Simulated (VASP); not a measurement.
# AlAg (P-6m2) in VASP: further runs, part 2 of 2

VASP 6.6.1. Earlier steps stand in the parts before.

**3. Relaxation of volume and atoms at fixed shape, r2SCAN**

Input file POSCAR:

```
AlAg
1.0
    2.9263865500      0.0000000000      0.0000000000
   -1.4631932800      2.5343251000      0.0000000000
    0.0000000000      0.0000000000      4.4276044300
Al Ag
1 1
Direct
    0.0000000000      0.0000000000      0.5000000000
    0.6666666667      0.3333333333      0.0000000000
```

Input file INCAR.step1:

```
ALGO = Normal
EDIFF = 1E-4
ENCUT = 600
GGA = PE
ISMEAR = -1
LASPH = True
LCHARG = False
LREAL = False
LWAVE = True
NELM = 100
PREC = Accurate
SIGMA = 0.05
```

Input file INCAR.step2:

```
ALGO = Normal
EDIFF = 1E-6
EDIFFG = -0.02
ENCUT = 600
IBRION = 2
ISIF = 8
ISMEAR = -1
ISTART = 1
LASPH = True
LCHARG = False
LMIXTAU = True
LREAL = False
LWAVE = False
METAGGA = R2SCAN
NELM = 100
NSW = 60
PREC = Accurate
SIGMA = 0.05
```

Input file KPOINTS:

```
k-points
0
Gamma
  16 16 9
```

Potentials or basis: VASP PAW PBE potentials, release 64 (Al, Ag).

Started as:

```sh
cat potpaw_PBE.64/Al/POTCAR potpaw_PBE.64/Ag/POTCAR > POTCAR
cp INCAR.step1 INCAR
mpirun -np 1 vasp_std > vasp.out
cp INCAR.step2 INCAR
mpirun -np 1 vasp_std > vasp.out
```

OUTCAR:

```text
EDIFF = 1E-6
   EDIFFG = -0.02
   ENCUT = 600
   IBRION = 2
   ISIF = 8
   ISMEAR = -1
   ISTART = 1
   LASPH = True
   LREAL = False
   METAGGA = R2SCAN
   NELM = 100
   NSW = 60
   PREC = Accurate

 ion  position               nearest neighbor table
   1  0.000  0.000  0.500-   2 2.78   2 2.78   2 2.78   2 2.78   2 2.78   2 2.78
   2  0.667  0.333  0.000-   1 2.78   1 2.78   1 2.78   1 2.78   1 2.78   1 2.78

  LATTYP: Found a hexagonal cell.
 ALAT       =     2.9263865500
 C/A-ratio  =     1.5129937055

  Lattice vectors:

 A1 = (   2.9263865500,   0.0000000000,   0.0000000000)
 A2 = (  -1.4631932800,   2.5343251000,   0.0000000000)
 A3 = (   0.0000000000,   0.0000000000,   4.4276044300)

Analysis of symmetry for initial positions (statically):
=====================================================================
 Subroutine PRICEL returns:
 Original cell was already a primitive cell.

 Routine SETGRP: Setting up the symmetry group for a
 hexagonal supercell.

 Subroutine GETGRP returns: Found 12 space group operations
 (whereof 12 operations were pure point group operations)
 out of a pool of 24 trial point group operations.

The static configuration has the point symmetry D_3h.

Analysis of symmetry for dynamics (positions and initial velocities):
=====================================================================
 Subroutine PRICEL returns:
 Original cell was already a primitive cell.

 Routine SETGRP: Setting up the symmetry group for a
 hexagonal supercell.

 Subroutine GETGRP returns: Found 12 space group operations
 (whereof 12 operations were pure point group operations)
 out of a pool of 24 trial point group operations.

The dynamic configuration has the point symmetry D_3h.

 Subroutine INISYM returns: Found 12 space group operations
 (whereof 12 operations are pure point group operations),
 and found     1 'primitive' translations

----------------------------------------------------------------------------------------

                                     Primitive cell

  volume of cell :      32.8370

  direct lattice vectors                    reciprocal lattice vectors
     2.926386550  0.000000000  0.000000000     0.341718356  0.197291185  0.000000000
    -1.463193280  2.534325100  0.000000000     0.000000000  0.394582368  0.000000000
     0.000000000  0.000000000  4.427604430     0.000000000  0.000000000  0.225855768

  length of vectors
     2.926386550  2.926386558  4.427604430     0.394582369  0.394582368  0.225855768

  position of ions in fractional coordinates (direct lattice)
     0.000000000  0.000000000  0.500000000
     0.666666667  0.333333333  0.000000000

  ion indices of the primitive-cell ions
   primitive index   ion index
                 1           1
                 2           2

----------------------------------------------------------------------------------------

 KPOINTS: k-points

Automatic generation of k-mesh.
 Grid dimensions read from file:
 generate k-points for:   16   16    9

 Generating k-lattice:

  Cartesian coordinates                     Fractional coordinates (reciprocal lattice)
     0.021357397  0.012330699  0.000000000     0.062500000  0.000000000  0.000000000
     0.000000000  0.024661398  0.000000000     0.000000000  0.062500000  0.000000000
[... 51 lines left out ...]
   ICHARG =      0    charge: 1-file 2-atom 10-const
   ISPIN  =      1    spin polarized calculation?
   LNONCOLLINEAR =      F non collinear calculations
   LSORBIT =      F    spin-orbit coupling
   LASPH  =      T    aspherical Exc in radial PAW
   ENCUT  =  600.0 eV  44.10 Ry    6.64 a.u.   5.84  5.84  8.84*2*pi/ulx,y,z
   NELM   =    100;   NELMIN=  2; NELMDL=  0     # of ELM steps
   EDIFF  = 0.1E-05   stopping-criterion for ELM
   LREAL  =      F    real-space projection
   EDIFFG = -.2E-01   stopping-criterion for IOM
   NSW    =     60    number of steps for IOM
   IBRION =      2    ionic relax: 0-MD 1-quasi-New 2-CG
   NFREE  =      1    steps in history (QN), initial steepest desc. (CG)
   ISIF   =      8    stress and relaxation
   ISYM   =      2    0-nonsym 1-usesym 2-fastsym
   POTIM  = 0.5000    time-step for ionic-motion
   TEBEG  =    0.0;   TEEND  =   0.0 temperature during run
   PSTRESS=    0.0 pullay stress
   NELECT =      14.0000    total number of electrons
   NUPDOWN=      -1.0000    fix difference up-down
   EMIN   =  10.00;   EMAX   =-10.00  energy-range for DOS
   EFERMI =   0.00;   METHOD = LEGACY
   ISMEAR =    -1;   SIGMA  =   0.05  broadening in eV -4-tet -1-fermi 0-gaus
   EFERMI_NEDOS =   21; number of points for ismear=-14 and -15
   IALGO  =     38    algorithm
   IMIX   =      4    mixing-type and parameters
     AMIX     =   0.40;   BMIX     =  1.00
     AMIX_MAG =   1.60;   BMIX_MAG =  1.00
  volume/ion in A,a.u.               =      16.42       110.80
  Fermi-wavevector in a.u.,A,eV,Ry     =   1.232149  2.328424 20.656245  1.518191
  Thomas-Fermi vector in A             =   2.366931
   LORBIT       =      0    0 simple, 1 ext, 2 COOP (PROOUT), +10 PAW based schemes
   METAGGA = R2SCAN    functional components
   LHFCALC =     F    Hartree Fock is set to
   AEXX    =    0.0000 exact exchange contribution
   IVDW    =     0    specifies the selected vdW correction
   LEPSILON=     F    determine dielectric tensor
   LRPA    =     F    only Hartree local field effects (RPA)
 conjugate gradient relaxation of ions
 non-spin polarized calculation
  energy-cutoff  :      600.00
  volume of cell :       32.84
 maximum number of plane-waves:      1108
 NGX is ok and might be reduce to    24
   NGX = 11   NGY = 11   NGZ = 17

--------------------------------------- Ionic step        1  -------------------------------------------

 number of electron      14.0000006 magnetization

 Free energy of the ion-electron system (eV)
  ---------------------------------------------------
  ext. energy  EPLUGINS =         0.00000000
  ---------------------------------------------------
  free energy    TOTEN  =       -28.14799743 eV

  energy without entropy =      -28.14513433  energy(sigma->0) =      -28.14656588

------------------------ aborting loop because EDIFF is reached ----------------------------------------

  FORCE on cell =-STRESS in cart. coord.  units (eV):
  Direction    XX          YY          ZZ          XY          YZ          ZX
  --------------------------------------------------------------------------------------
  -------------------------------------------------------------------------------------
  Total       -0.0428039     -0.0428039     -0.0904244      0.0000000     -0.0000000      0.0000000
  in kB       -2.0884843     -2.0884843     -4.4119767      0.0000000     -0.0000000      0.0000000
  external PRESSURE =      -2.8629818 kB  Pullay stress =       0.0000000 kB
[... 59 lines left out ...]
--------------------------------------- Ionic step        3  -------------------------------------------

 number of electron      14.0000006 magnetization

 Free energy of the ion-electron system (eV)
  ---------------------------------------------------
  ext. energy  EPLUGINS =         0.00000000
  ---------------------------------------------------
  free energy    TOTEN  =       -28.14808827 eV

  energy without entropy =      -28.14524570  energy(sigma->0) =      -28.14666698

 E-fermi :   9.0872     XC(G=0): -12.2164

 val. band max:        9.0558553305   @ k =   0.3750   0.1250   0.4444
 cond. band min:       9.1095789372   @ k =   0.2500   0.0625   0.0000
 fundamental gap:      0.0537236068
 Fermi energy:         9.0871692669

 k-point     1 :       0.0000    0.0000    0.0000
  band No.  band energies     occupation
      1      -1.9554      2.00000
      2       1.8741      2.00000
      3       3.1233      2.00000
      4       3.1233      2.00000
      5       3.9397      2.00000
      6       3.9397      2.00000
      7       6.0157      2.00000
      8       9.4549      0.00128
      9      20.7220      0.00000
     10      20.7220      0.00000
     11      21.7847      0.00000
[... 309 lines left out ...]
 k-point    24 :       0.2500    0.1875    0.0000
  band No.  band energies     occupation
      1       1.1848      2.00000
      2       2.3735      2.00000
      3       2.4647      2.00000
      4       3.0935      2.00000
      5       3.3970      2.00000
      6       4.9283      2.00000
      7      10.1859      0.00000
      8      10.8040      0.00000
      9      11.2983      0.00000
     10      12.7413      0.00000
     11      17.8921      0.00000

 [... further k-points ...]

------------------------ aborting loop because EDIFF is reached ----------------------------------------

  FORCE on cell =-STRESS in cart. coord.  units (eV):
  Direction    XX          YY          ZZ          XY          YZ          ZX
  --------------------------------------------------------------------------------------
  -------------------------------------------------------------------------------------
  Total        0.0185562      0.0185562     -0.0245452     -0.0000000     -0.0000000      0.0000000
  in kB        0.9080315      0.9080315     -1.2010976     -0.0000000     -0.0000000      0.0000000
  external PRESSURE =       0.2049885 kB  Pullay stress =       0.0000000 kB
[... 17 lines left out ...]
  FREE ENERGIE OF THE ION-ELECTRON SYSTEM (eV)
  ---------------------------------------------------
  free  energy   TOTEN  =       -28.1480882717 eV

  energy  without entropy=      -28.1452456950  energy(sigma->0) =      -28.14666698

 reached required accuracy - stopping structural energy minimisation
```

OUTCAR.step1:

```text
EDIFF = 1E-4
   ENCUT = 600
   GGA = PE
   ISMEAR = -1
   LASPH = True
[... 558 lines left out ...]
      0.00000      0.00000      2.21380        -0.000000      0.000000      0.000000
      1.46319      0.84478      0.00000         0.000000      0.000000      0.000000
 -----------------------------------------------------------------------------------
    total drift:                                0.000000      0.000000      0.000000

  FREE ENERGIE OF THE ION-ELECTRON SYSTEM (eV)
  ---------------------------------------------------
  free  energy   TOTEN  =        -6.5551522662 eV

  energy  without entropy=       -6.5517271455  energy(sigma->0) =       -6.55343971
```

Run time: 6.7 min. Hardware: 1 thread of Intel Xeon Platinum 8259CL at 2.50GHz (Skylake/Cascade Lake), shared host; peak memory 0.23 GiB.

Results:

| Quantity | Value |
| --- | --- |
| Free energy | -28.1481 eV |
| Relaxed volume | 16.37 Å³/atom |
| Relaxed cell | a = 2.924 Å, b = 2.924 Å, c = 4.423 Å, α = 90.00°, β = 90.00°, γ = 120.00° |
| Space group after relaxing (to 0.05 Å) | P-6m2 (No. 187) |
| Energy gained by relaxing | 0.0 meV/atom |
| Ionic steps | 3 |
| Pressure after relaxing | 0.0 GPa |
| Band gap on the k mesh | zero (band 7 reaches 10.19 eV, above the bottom of band 8 at 8.30 eV) |

Stress tensor (GPa, compression positive):
```
 0.09  0.00  0.00
 0.00  0.09  0.00
 0.00  0.00 -0.12
```

Final structure:
```
Al Ag
1.0
     2.92355    0.00000    0.00000
    -1.46177    2.53187    0.00000
     0.00000    0.00000    4.42331
Al Ag
1 1
Direct
  0.00000 0.00000 0.50000
  0.66667 0.33333 0.00000
```

Caveat: the PAW data sets were made with another functional, which shifts forces and pressure a little.
